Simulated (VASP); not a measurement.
# ZrPbO3 (P4/mmm) in VASP: further runs, part 2 of 2

VASP 6.6.1.

## 5. Single point, r2SCAN (strain +0.000 along x and y, +0.015 along z)

Input file POSCAR:

```
ZrPbO3
1.0
    4.1595502795      0.0000000000      0.0000000000
    0.0000000000      4.1595502795      0.0000000000
    0.0000000000      0.0000000000      4.2219435337
Zr Pb O
1 1 3
Direct
    0.0000000000      0.0000000000      0.0000000000
    0.5000000000      0.5000000000      0.5000000000
    0.5000000000      0.0000000000      0.0000000000
    0.0000000000      0.0000000000      0.5000000000
    0.0000000000      0.5000000000      0.0000000000
```

Input file INCAR.step1:

```
PREC     = Accurate       # precision mode
ENCUT    = 520            # plane-wave cutoff, eV
ISMEAR   = 0              # smearing method
SIGMA    = 0.05           # smearing width, eV
LREAL    = F              # projectors in reciprocal space
LASPH    = T              # aspherical terms in the spheres
NELM     = 100            # most SCF steps
NBANDS   = 30             # bands
GGA      = PE             # functional
ALGO     = Normal         # electronic algorithm
EDIFF    = 1E-4           # SCF threshold, eV
LWAVE    = T              # write WAVECAR
LCHARG   = F              # write CHGCAR
```

Input file INCAR.step2:

```
PREC     = Accurate       # precision mode
ENCUT    = 520            # plane-wave cutoff, eV
EDIFF    = 1E-7           # SCF threshold, eV
ISMEAR   = 0              # smearing method
SIGMA    = 0.05           # smearing width, eV
LREAL    = F              # projectors in reciprocal space
LASPH    = T              # aspherical terms in the spheres
NELM     = 100            # most SCF steps
ALGO     = Normal         # electronic algorithm
ISIF     = 2              # what is computed and relaxed
LWAVE    = F              # write WAVECAR
LCHARG   = F              # write CHGCAR
METAGGA  = R2SCAN         # meta-GGA
LMIXTAU  = T            
NBANDS   = 30             # bands
ISTART   = 1
```

Input file KPOINTS:

```
regular mesh
0
Gamma
  6 6 6
```

Potentials or basis: VASP PAW PBE potentials, release 64 (Zr_sv, Pb_d, O).

Command:

```sh
> cat potpaw_PBE.64/Zr_sv/POTCAR potpaw_PBE.64/Pb_d/POTCAR potpaw_PBE.64/O/POTCAR > POTCAR
> cp INCAR.step1 INCAR
> mpirun -np 1 vasp_std > vasp.out
> cp INCAR.step2 INCAR
> mpirun -np 1 vasp_std > vasp.out
```

OUTCAR:

```text
PREC = Accurate
   ENCUT = 520
   EDIFF = 1E-7
   ISMEAR = 0
   LREAL = F
   LASPH = T
   NELM = 100
   ISIF = 2
   METAGGA = R2SCAN
   ISTART = 1

 ion  position               nearest neighbor table
   1  0.000  0.000  0.000-   3 2.08   5 2.08   5 2.08   3 2.08   4 2.11   4 2.11   2 3.62   2 3.62
                             2 3.62   2 3.62   2 3.62   2 3.62   2 3.62   2 3.62
   2  0.500  0.500  0.500-   4 2.94   4 2.94   4 2.94   4 2.94   5 2.96   3 2.96   3 2.96   3 2.96
                             5 2.96   5 2.96   5 2.96   3 2.96   1 3.62   1 3.62   1 3.62   1 3.62
   3  0.500  0.000  0.000-   1 2.08   1 2.08   2 2.96   2 2.96   2 2.96   2 2.96
   4  0.000  0.000  0.500-   1 2.11   1 2.11   2 2.94   2 2.94   2 2.94   2 2.94
   5  0.000  0.500  0.000-   1 2.08   1 2.08   2 2.96   2 2.96   2 2.96   2 2.96

  LATTYP: Found a simple tetragonal cell.
 ALAT       =     4.1595502795
 C/A-ratio  =     1.0150000000

  Lattice vectors:

 A1 = (   4.1595502795,   0.0000000000,   0.0000000000)
 A2 = (   0.0000000000,   4.1595502795,   0.0000000000)
 A3 = (   0.0000000000,   0.0000000000,   4.2219435337)

Analysis of symmetry for initial positions (statically):
[... 181 lines left out ...]

 val. band max:        5.0161625139   @ k =   0.5000   0.5000   0.0000
 cond. band min:       7.7566441894   @ k =   0.5000   0.0000   0.0000
 fundamental gap:      2.7404816755
 Fermi energy:         5.2815570736

 k-point     1 :       0.0000    0.0000    0.0000
  band No.  band energies     occupation
      1     -43.5465      2.00000
      2     -20.9897      2.00000
      3     -20.9897      2.00000
      4     -20.9698      2.00000
      5     -12.7000      2.00000
      6     -12.3094      2.00000
[... 781 lines left out ...]
     29      13.9893      0.00000
     30      17.0149      0.00000

 [... further k-points ...]

------------------------ aborting loop because EDIFF is reached ----------------------------------------

  FORCE on cell =-STRESS in cart. coord.  units (eV):
  Direction    XX          YY          ZZ          XY          YZ          ZX
  --------------------------------------------------------------------------------------
  -------------------------------------------------------------------------------------
  Total       -0.5090194     -0.5090194     -1.9568137      0.0000000     -0.0000000      0.0000000
  in kB      -11.1645119    -11.1645119    -42.9195224      0.0000000     -0.0000000      0.0000000
  external PRESSURE =     -21.7495154 kB  Pullay stress =       0.0000000 kB

 VOLUME and BASIS-vectors are now :
 -----------------------------------------------------------------------------
  energy-cutoff  :      520.00
  volume of cell :       73.05
      direct lattice vectors                 reciprocal lattice vectors
     4.159550280  0.000000000  0.000000000     0.240410605  0.000000000  0.000000000
     0.000000000  4.159550280  0.000000000     0.000000000  0.240410605  0.000000000
     0.000000000  0.000000000  4.221943534     0.000000000  0.000000000  0.236857739

 POSITION                                       TOTAL-FORCE (eV/Angst)
 -----------------------------------------------------------------------------------
      0.00000      0.00000      0.00000         0.000000      0.000000      0.000000
      2.07978      2.07978      2.11097         0.000000      0.000000      0.000000
      2.07978      0.00000      0.00000         0.000000      0.000000      0.000000
      0.00000      0.00000      2.11097         0.000000      0.000000      0.000000
      0.00000      2.07978      0.00000         0.000000      0.000000      0.000000
 -----------------------------------------------------------------------------------
    total drift:                                0.000000      0.000000     -0.000000

  FREE ENERGIE OF THE ION-ELECTRON SYSTEM (eV)
  ---------------------------------------------------
  free  energy   TOTEN  =      -110.3484834365 eV

  energy  without entropy=     -110.3484834365  energy(sigma->0) =     -110.34848344
```

OSZICAR.step1:

```text
N       E                     dE             d eps       ncg     rms          rms(c)
DAV:   1     0.524436529888E+03    0.52444E+03   -0.22847E+04  2400   0.167E+03
DAV:   2     0.140207396384E+02   -0.51042E+03   -0.47964E+03  2628   0.467E+02
DAV:   3    -0.447085146664E+02   -0.58729E+02   -0.57419E+02  2980   0.164E+02
DAV:   4    -0.477186972922E+02   -0.30102E+01   -0.30029E+01  3980   0.339E+01
DAV:   5    -0.478029840645E+02   -0.84287E-01   -0.84247E-01  3278   0.454E+00    0.290E+01
DAV:   6    -0.394658919307E+02    0.83371E+01   -0.40349E+01  3184   0.407E+01    0.108E+01
DAV:   7    -0.392573717924E+02    0.20852E+00   -0.30574E+00  3104   0.107E+01    0.901E+00
DAV:   8    -0.392187233122E+02    0.38648E-01   -0.69733E-01  3158   0.825E+00    0.467E+00
DAV:   9    -0.391869401563E+02    0.31783E-01   -0.12985E-01  3494   0.274E+00    0.446E-01
DAV:  10    -0.391883510996E+02   -0.14109E-02   -0.11119E-02  3176   0.112E+00    0.670E-01
DAV:  11    -0.391880047501E+02    0.34635E-03   -0.17553E-03  3444   0.461E-01    0.116E-01
DAV:  12    -0.391879743213E+02    0.30429E-04   -0.24902E-04  2412   0.167E-01
   1 F= -.39187974E+02 E0= -.39187974E+02  d E =-.209294E-18
```

It took 4.4 min on 1 thread of AMD EPYC 7R13 (Zen 3), shared host; peak memory 0.22 GiB.

Results:

| Quantity | Value |
| --- | --- |
| Free energy | -110.3485 eV |
| Pressure | -2.2 GPa |
| Band gap on the k mesh | 2.74 eV (least direct gap 2.82 eV) |

Levels at points of the mesh, in eV from the valence-band top:
```tsv
k point	band 20	band 21	band 22	band 23	band 24	band 25
(0.00, 0.00, 0.00)	-0.53	-0.48	-0.48	4.15	4.15	4.18
(0.50, 0.00, 0.00)	-0.56	-0.51	-0.08	2.74	4.20	5.43
(0.50, 0.50, 0.00)	-1.74	-0.95	0.00	4.65	4.84	4.84
(0.00, 0.00, 0.50)	-0.51	-0.51	-0.15	2.83	4.22	5.45
(0.50, 0.00, 0.50)	-1.59	-0.87	-0.03	4.72	4.78	4.80
(0.50, 0.50, 0.50)	-0.06	-0.06	-0.02	6.02	6.02	6.03
```

Caveat: the cell differs from its parent crystal (strain +0.000 along x and y, +0.015 along z); the PAW data sets were made with another functional, which shifts forces and pressure a little; spin-orbit coupling is left out, which moves the levels of the heavy elements.

## 6. Summary

```csv
cell,gap on the mesh (eV),pressure (GPa)
"a = 4.097, b = 4.097, c = 4.222 Å, 5 atoms",2.78,3.2
"a = 4.097, b = 4.097, c = 4.284 Å, 5 atoms",2.68,0.9
"a = 4.222, b = 4.222, c = 4.035 Å, 5 atoms",2.57,0.9
"a = 4.160, b = 4.160, c = 4.222 Å, 5 atoms",2.74,-2.2
```

Alike in all rows: task single point; level r2SCAN; potentials or basis VASP PAW PBE potentials, release 64 (Zr_sv, Pb_d, O); no spin polarisation; k mesh 6 × 6 × 6; cutoff (eV) 520; smearing gaussian 0.05 eV.

Caveats: the PAW data sets were made with another functional, which shifts forces and pressure a little; spin-orbit coupling is left out, which moves the levels of the heavy elements; the cell stands under pressure (at least some runs).

Absolute energies hang on the potentials; compare differences alone.
